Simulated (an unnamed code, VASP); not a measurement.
# Cross-check of MgF2 (Sellaite) between VASP and the unnamed code

Aim: how closely do two programs agree when they are given the same cell, functional and k mesh? The cell is taken from a series of runs on this material, whose earlier steps may have relaxed, scaled, displaced or heated it; both programs get it as it stands.

Main program and level: unnamed code; plane waves, with VASP 6.6.1 beside it; PBEsol.

## (1) The structure

It takes space group P4_2/mnm (No. 136, tetragonal). Conventional cell: a = 4.547 Å, b = 4.547 Å, c = 3.105 Å, α = 90.00°, β = 90.00°, γ = 90.00°. F has 3 Mg at 1.95 to 2.00 Å nearest. Nearest to Mg lie 6 F at 1.95 to 2.00 Å. Farther neighbours and most contacts between anions are not listed.

## (2) the unnamed code: zone-centre phonons, PBEsol

The unnamed code runs on its PAW soft_1 files.

Second derivatives magnify differences that forces hide, and they need a tight electronic threshold.

File input.yaml:

```yaml
crystal:
  lattice:
    - [4.5472751495, 0.0, 0.0]
    - [0.0, 4.5472751495, 0.0]
    - [0.0, 0.0, 3.1052943795]
  atoms:
    - { symbol: F, position: [0.3038594952, 0.3038594952, 0.0] }
    - { symbol: F, position: [0.1961405048, 0.8038594952, 0.5] }
    - { symbol: F, position: [0.6961405048, 0.6961405048, 0.0] }
    - { symbol: F, position: [0.8038594952, 0.1961405048, 0.5] }
    - { symbol: Mg, position: [0.0, 0.0, 0.0] }
    - { symbol: Mg, position: [0.5, 0.5, 0.5] }
kpoints:
  mp_grid: { grid: [8, 8, 8] }
hamiltonian:
  xc: pbesol
  pseudopotentials: { kind: paw, paw: { folder: soft_1 }, xc_functional: pbe }
scf:
  occupations: { method: fixed }
output:
  eigenvalues: true
phonons:
  method: dfpt
  dielectric: true
  rigid_motions: translations
```

Launch:

```bash
$ dft run input.yaml --threads 4 --pin off --max-ram 16384MiB --backend cpu --events-out ev --progress --plain --runs-dir out
```

Numbers of over 12 decimals in the logs are rounded to 6 here.

Log:

```text
Engine: dft, aarch64-unknown-linux-gnu
Pseudopotentials: kind: paw
Pseudopotential: F, paw, valence charge 7, recommended cutoff 420 eV (normal), soft_1/F.paw
Pseudopotential: Mg, paw, valence charge 10, recommended cutoff 420 eV (normal), soft_1/Mg.paw
Functional definition: PBEsol
  exchange = pbesol_x
  correlation = pbesol_c
Crystal: 6 atoms, lattice volume = 64.210 Å³
Basis set: ecut = 420 eV, 1235 PW (Γ), exchange–correlation on 64×64×48 points (8 copies of the dense FFT grid, shifted against one another)
Bands: 30, of which v1, the nominal top of the filled ones, is band 24 counted from 1 (23 counted from 0)
Symmetry: 16 space group operations
k-points: 260 of 512 (irreducible under 1 space group operation, time reversal used)
Non-local potential: F, projectors of the file, l = 0: 2, l = 1: 2, l = 2: 1
Non-local potential: Mg, projectors of the file, l = 0: 3, l = 1: 2, l = 2: 1
PAW form: soft (Blöchl's): semilocal exchange-correlation on the pseudo side does not see the compensation charge
PAW frozen core: F, regenerated for the run's functional, and the local potential with it (the file was generated under x = pbe(κ = 0.804, μ = 0.219515), c = pbe(β = 0.066725))
PAW frozen core: Mg, regenerated for the run's functional, and the local potential with it (the file was generated under x = pbe(κ = 0.804, μ = 0.219515), c = pbe(β = 0.066725))
PAW one-centre angular grid: F, 110 points (default); XC on 64 Gauss nodes
PAW one-centre angular grid: Mg, 110 points (default); XC on 64 Gauss nodes
Initial density: superposition of atomic densities (chi_scale 0.1, normalization cell, long waves kept (reshape's long-wave potential 0.00 eV rms))
Initial wavefunctions: pseudopotential atomic-orbital guess
Functional: x = pbesol(κ = 0.804, μ = 0.123457), c = pbesol(β = 0.046)
SCF iter   1: F=—  HF=-7037.920912 eV  |F-HF|=—  |Δ(HF+E_count)|=         —  Δρ=1.16e-1  dr2=5.78e0  ethr=3.10e-3  ⟨swp⟩=4.9  Hψ=31798  notcnv=0  defer=992
preconditioner: auto → Resta (q_TF=auto, 2.599 Å⁻¹)  ε∞=3.0  [insulator: Δε(μ)=5.569 eV  Ē_g=18.643 eV  n_scr=18 (ndim 8)  ℏωp=26.2 eV  f_vac=0.000  ε∞_Penn≈3.0]
SCF iter   2: F=—  HF=-7036.165854 eV  |F-HF|=—  |Δ(HF+E_count)|=    1.76e0  Δρ=4.82e-2  dr2=1.29e0  ethr=3.10e-3  ⟨swp⟩=2.8  Hψ=17032  notcnv=0  defer=841
SCF iter   3: F=—  HF=-7035.918562 eV  |F-HF|=—  |Δ(HF+E_count)|=   2.47e-1  Δρ=1.85e-2  dr2=2.31e-1  ethr=2.69e-3  ⟨swp⟩=2.1  Hψ=13500  notcnv=0  defer=778
SCF iter   4: F=—  HF=-7035.865177 eV  |F-HF|=—  |Δ(HF+E_count)|=   5.34e-2  Δρ=4.00e-3  dr2=1.22e-2  ethr=4.81e-4  ⟨swp⟩=2.3  Hψ=11274  notcnv=0  defer=1001
SCF iter   5: F=—  HF=-7035.865960 eV  |F-HF|=—  |Δ(HF+E_count)|=   7.83e-4  Δρ=1.34e-3  dr2=7.60e-4  ethr=2.55e-5  ⟨swp⟩=2.2  Hψ=12632  notcnv=0  defer=1005
SCF iter   6: F=—  HF=-7035.866716 eV  |F-HF|=—  |Δ(HF+E_count)|=   7.56e-4  Δρ=2.10e-4  dr2=1.34e-5  ethr=1.58e-6  ⟨swp⟩=2.1  Hψ=12714  notcnv=0  defer=1037
SCF iter   7: F=—  HF=-7035.866734 eV  |F-HF|=—  |Δ(HF+E_count)|=   1.81e-5  Δρ=4.61e-5  dr2=6.60e-7  ethr=2.80e-8  ⟨swp⟩=2.0  Hψ=13552  notcnv=0  defer=996
SCF iter   8: F=—  HF=-7035.866734 eV  |F-HF|=—  |Δ(HF+E_count)|=   5.05e-7  Δρ=4.45e-6  dr2=1.26e-8  ethr=1.37e-9  ⟨swp⟩=2.0  Hψ=13641  notcnv=0  defer=519
SCF iter   9: F=—  HF=-7035.866734 eV  |F-HF|=—  |Δ(HF+E_count)|=   2.15e-8  Δρ=1.18e-6  dr2=4.99e-10  ethr=2.63e-11  ⟨swp⟩=2.0  Hψ=13009  notcnv=0  defer=519
SCF iter  10: F=-7035.866734 eV  HF=-7035.866734 eV  |F-HF|=3.64e-12  |Δ(HF+E_count)|=  4.17e-10  Δρ=8.46e-8  dr2=2.95e-12  ethr=1.00e-12  ⟨swp⟩=12.0  Hψ=50058  notcnv=0
SCF 1 converged in 10 iterations: F = -7035.866734 eV  dr2 = 2.95e-12
  greatest PAW one-centre occupation: 1.000 electrons in one spin orbital (limit 2), on the Mg atom at site 5 (counted from 0), in its partial waves of l = 0
DFPT response loops at Γ: preconditioner auto → none (the input reference at scf.mixing.eps_inf says where Resta's filter doesn't serve); β = 0.50; Broyden in place of MSR1
SCF converged after 10 iterations
Free energy (F): -7035.866734 eV
Harris-Foulkes:  -7035.866734 eV  (|F-HF|=3.64e-12)
Internal energy: -7035.866734 eV  (E = F + TS)
E sigma→0 (E₀):  -7035.866734 eV
Fermi energy:    2.473793 eV
--- Per-component energies (eV) ---
  E_band       = -810.810913
  E_kinetic    = 938.714299
  E_local      = -5463.437906  (includes V_loc(G=0)·N_el)
  E_nonlocal   = 740.872454
  E_hartree    = 1906.500522
  E_xc         = -359.410432
  E_vxc        = -464.266598  (∫ρ·V_xc dr)
  E_paw        = -1372.859673  (= ΣΔE_a)
  E_vpaw       = -375.696643  (= ΣTr[D̂ρ^β])
  E_aug_tail   = 0.002367  (compensation charges beyond the density's cutoff)
  E_ewald      = -3426.535861
  E_core_change = 0.287495  (= ΣΔE_core)
  E_smearing   = -0.000000  (= −TS)
  E_closure    = -0.000000  (closes the sum)
  Σ components = -7035.866734   (vs F -7035.866734, Δ=0.00e0)
--- Band table (eV; the first three rows and the last of 260) ---
  k-point 0: bands = [... 20 lower, 1.7147, 2.1901, 2.1901, 2.4738, 9.4930, 14.5733, 14.5733, 15.8236, ... 2 higher]
  k-point 1: bands = [... 20 lower, 1.4309, 2.1342, 2.1342, 2.3907, 9.9517, 14.9149, 14.9149, 16.0197, ... 2 higher]
  k-point 2: bands = [... 20 lower, 0.8819, 1.9765, 1.9765, 2.1440, 11.1056, 15.7748, 15.7748, 16.1473, ... 2 higher]
  k-point 259: bands = [... 20 lower, 1.8777, 1.8777, 2.0184, 2.0184, 15.6452, 15.6452, 15.9227, 15.9227, ... 2 higher]
--- Phonons (Γ-DFPT): 4 representative perturbations + reference, on 260 of 512 k-points (Σ response iterations 13) ---
  k mesh reduced under 1 symmetry operation, with k and −k counted as one. Each operation leaves every solved perturbation unchanged. A smaller set is not considered because the run solves the response to a homogeneous field
  ASR residual: 3.905e-5 → 0.000e0 eV/Å²; symmetrization residual: 2.648e-6 eV/Å²
  ASR residual per site (eV/Å²): 3.91e-5 3.91e-5 3.91e-5 3.91e-5 3.70e-5 3.70e-5
  Γ frequencies (cm⁻¹): 0.00 0.00 0.00 65.06 203.67 227.62 227.62 287.87 291.84 291.84 397.65 415.06 415.06 427.56 429.28 477.58 477.58 525.81
  ε∞ (high-frequency dielectric tensor):
        2.032688    -0.000000     0.000000
       -0.000000     2.032688     0.000000
        0.000000     0.000000     2.080478
  ε⁰ (static dielectric tensor: ions relaxed, cell fixed):
        5.721048    -0.000000    -0.000000
       -0.000000     5.721048     0.000000
       -0.000000     0.000000     4.920705
  ε⁰ − ε∞ (ionic part):
        3.688360    -0.000000    -0.000000
       -0.000000     3.688360     0.000000
       -0.000000     0.000000     2.840227
  softest optical mode at Γ: 65.06 cm⁻¹; the repairs (sum rule, projections) moved no ω² at Γ by more than (1.11 cm⁻¹)²
  Born effective charges Z* (e; rows j = field, columns β = displacement):
    site 0:
        -0.98376   -0.20005    0.00000
        -0.20005   -0.98376   -0.00000
        -0.00000   -0.00000   -1.04207
    site 1:
        -0.98376    0.20005    0.00000
         0.20005   -0.98376   -0.00000
         0.00000    0.00000   -1.04207
    site 2:
        -0.98376   -0.20005    0.00000
        -0.20005   -0.98376    0.00000
        -0.00000    0.00000   -1.04207
    site 3:
        -0.98376    0.20005   -0.00000
         0.20005   -0.98376    0.00000
         0.00000    0.00000   -1.04207
    site 4:
         1.96752    0.03364   -0.00000
         0.03364    1.96752   -0.00000
         0.00000    0.00000    2.08414
    site 5:
[...]
Z* charge neutrality: 1.228e-5 e pre-enforcement
  k-mesh period / interband length: 24.8 Å / 0.89 Å = 28.07 at k = (0.0000, 0.0000, 0.0000), direct gap 7.019 eV — 14 or more, which is no proof of convergence
  optical modes at Γ without the LO–TO term, one row a degenerate level:
      ω (cm⁻¹)  modes    IR ((D/Å)²/amu)
[...]
optical modes at Γ + LO–TO along q̂ = [1.0000, 0.0000, 0.0000]:
      ω (cm⁻¹)  modes    IR ((D/Å)²/amu)
[...]
optical modes at Γ + LO–TO along q̂ = [0.0000, 1.0000, 0.0000]:
      ω (cm⁻¹)  modes    IR ((D/Å)²/amu)
[...]
optical modes at Γ + LO–TO along q̂ = [0.0000, 0.0000, 1.0000]:
      ω (cm⁻¹)  modes    IR ((D/Å)²/amu)
[...]
287.87      1             0.0000
        291.84      2             0.0000
        415.06      2             0.3878
        427.56      1             0.0000
        429.28      1             0.0000
        477.58      2            16.4534
        525.81      1             0.0000
        611.55      1            13.5209
```

The job ended after 82 s (4 threads of Arm Neoverse V2, shared host; peak memory 1.9 GiB).

(Part 1 of 3 ends here.)

[Lines on the potential files, build, host, timing and source positions are cut from VASP's logs without a mark.]

[Logs are printed without paths, hosts, clocks, repeated set-up lines and the standing remarks that a program may print on its own settings, such as how far it seeks lower states.]

[Hosts, paths, dates, database ids (printed as entryN), source tags and the programs' standing remarks are cut or masked in the printed files.]

[VASP runs that did not converge can be left out without a line of their own.]
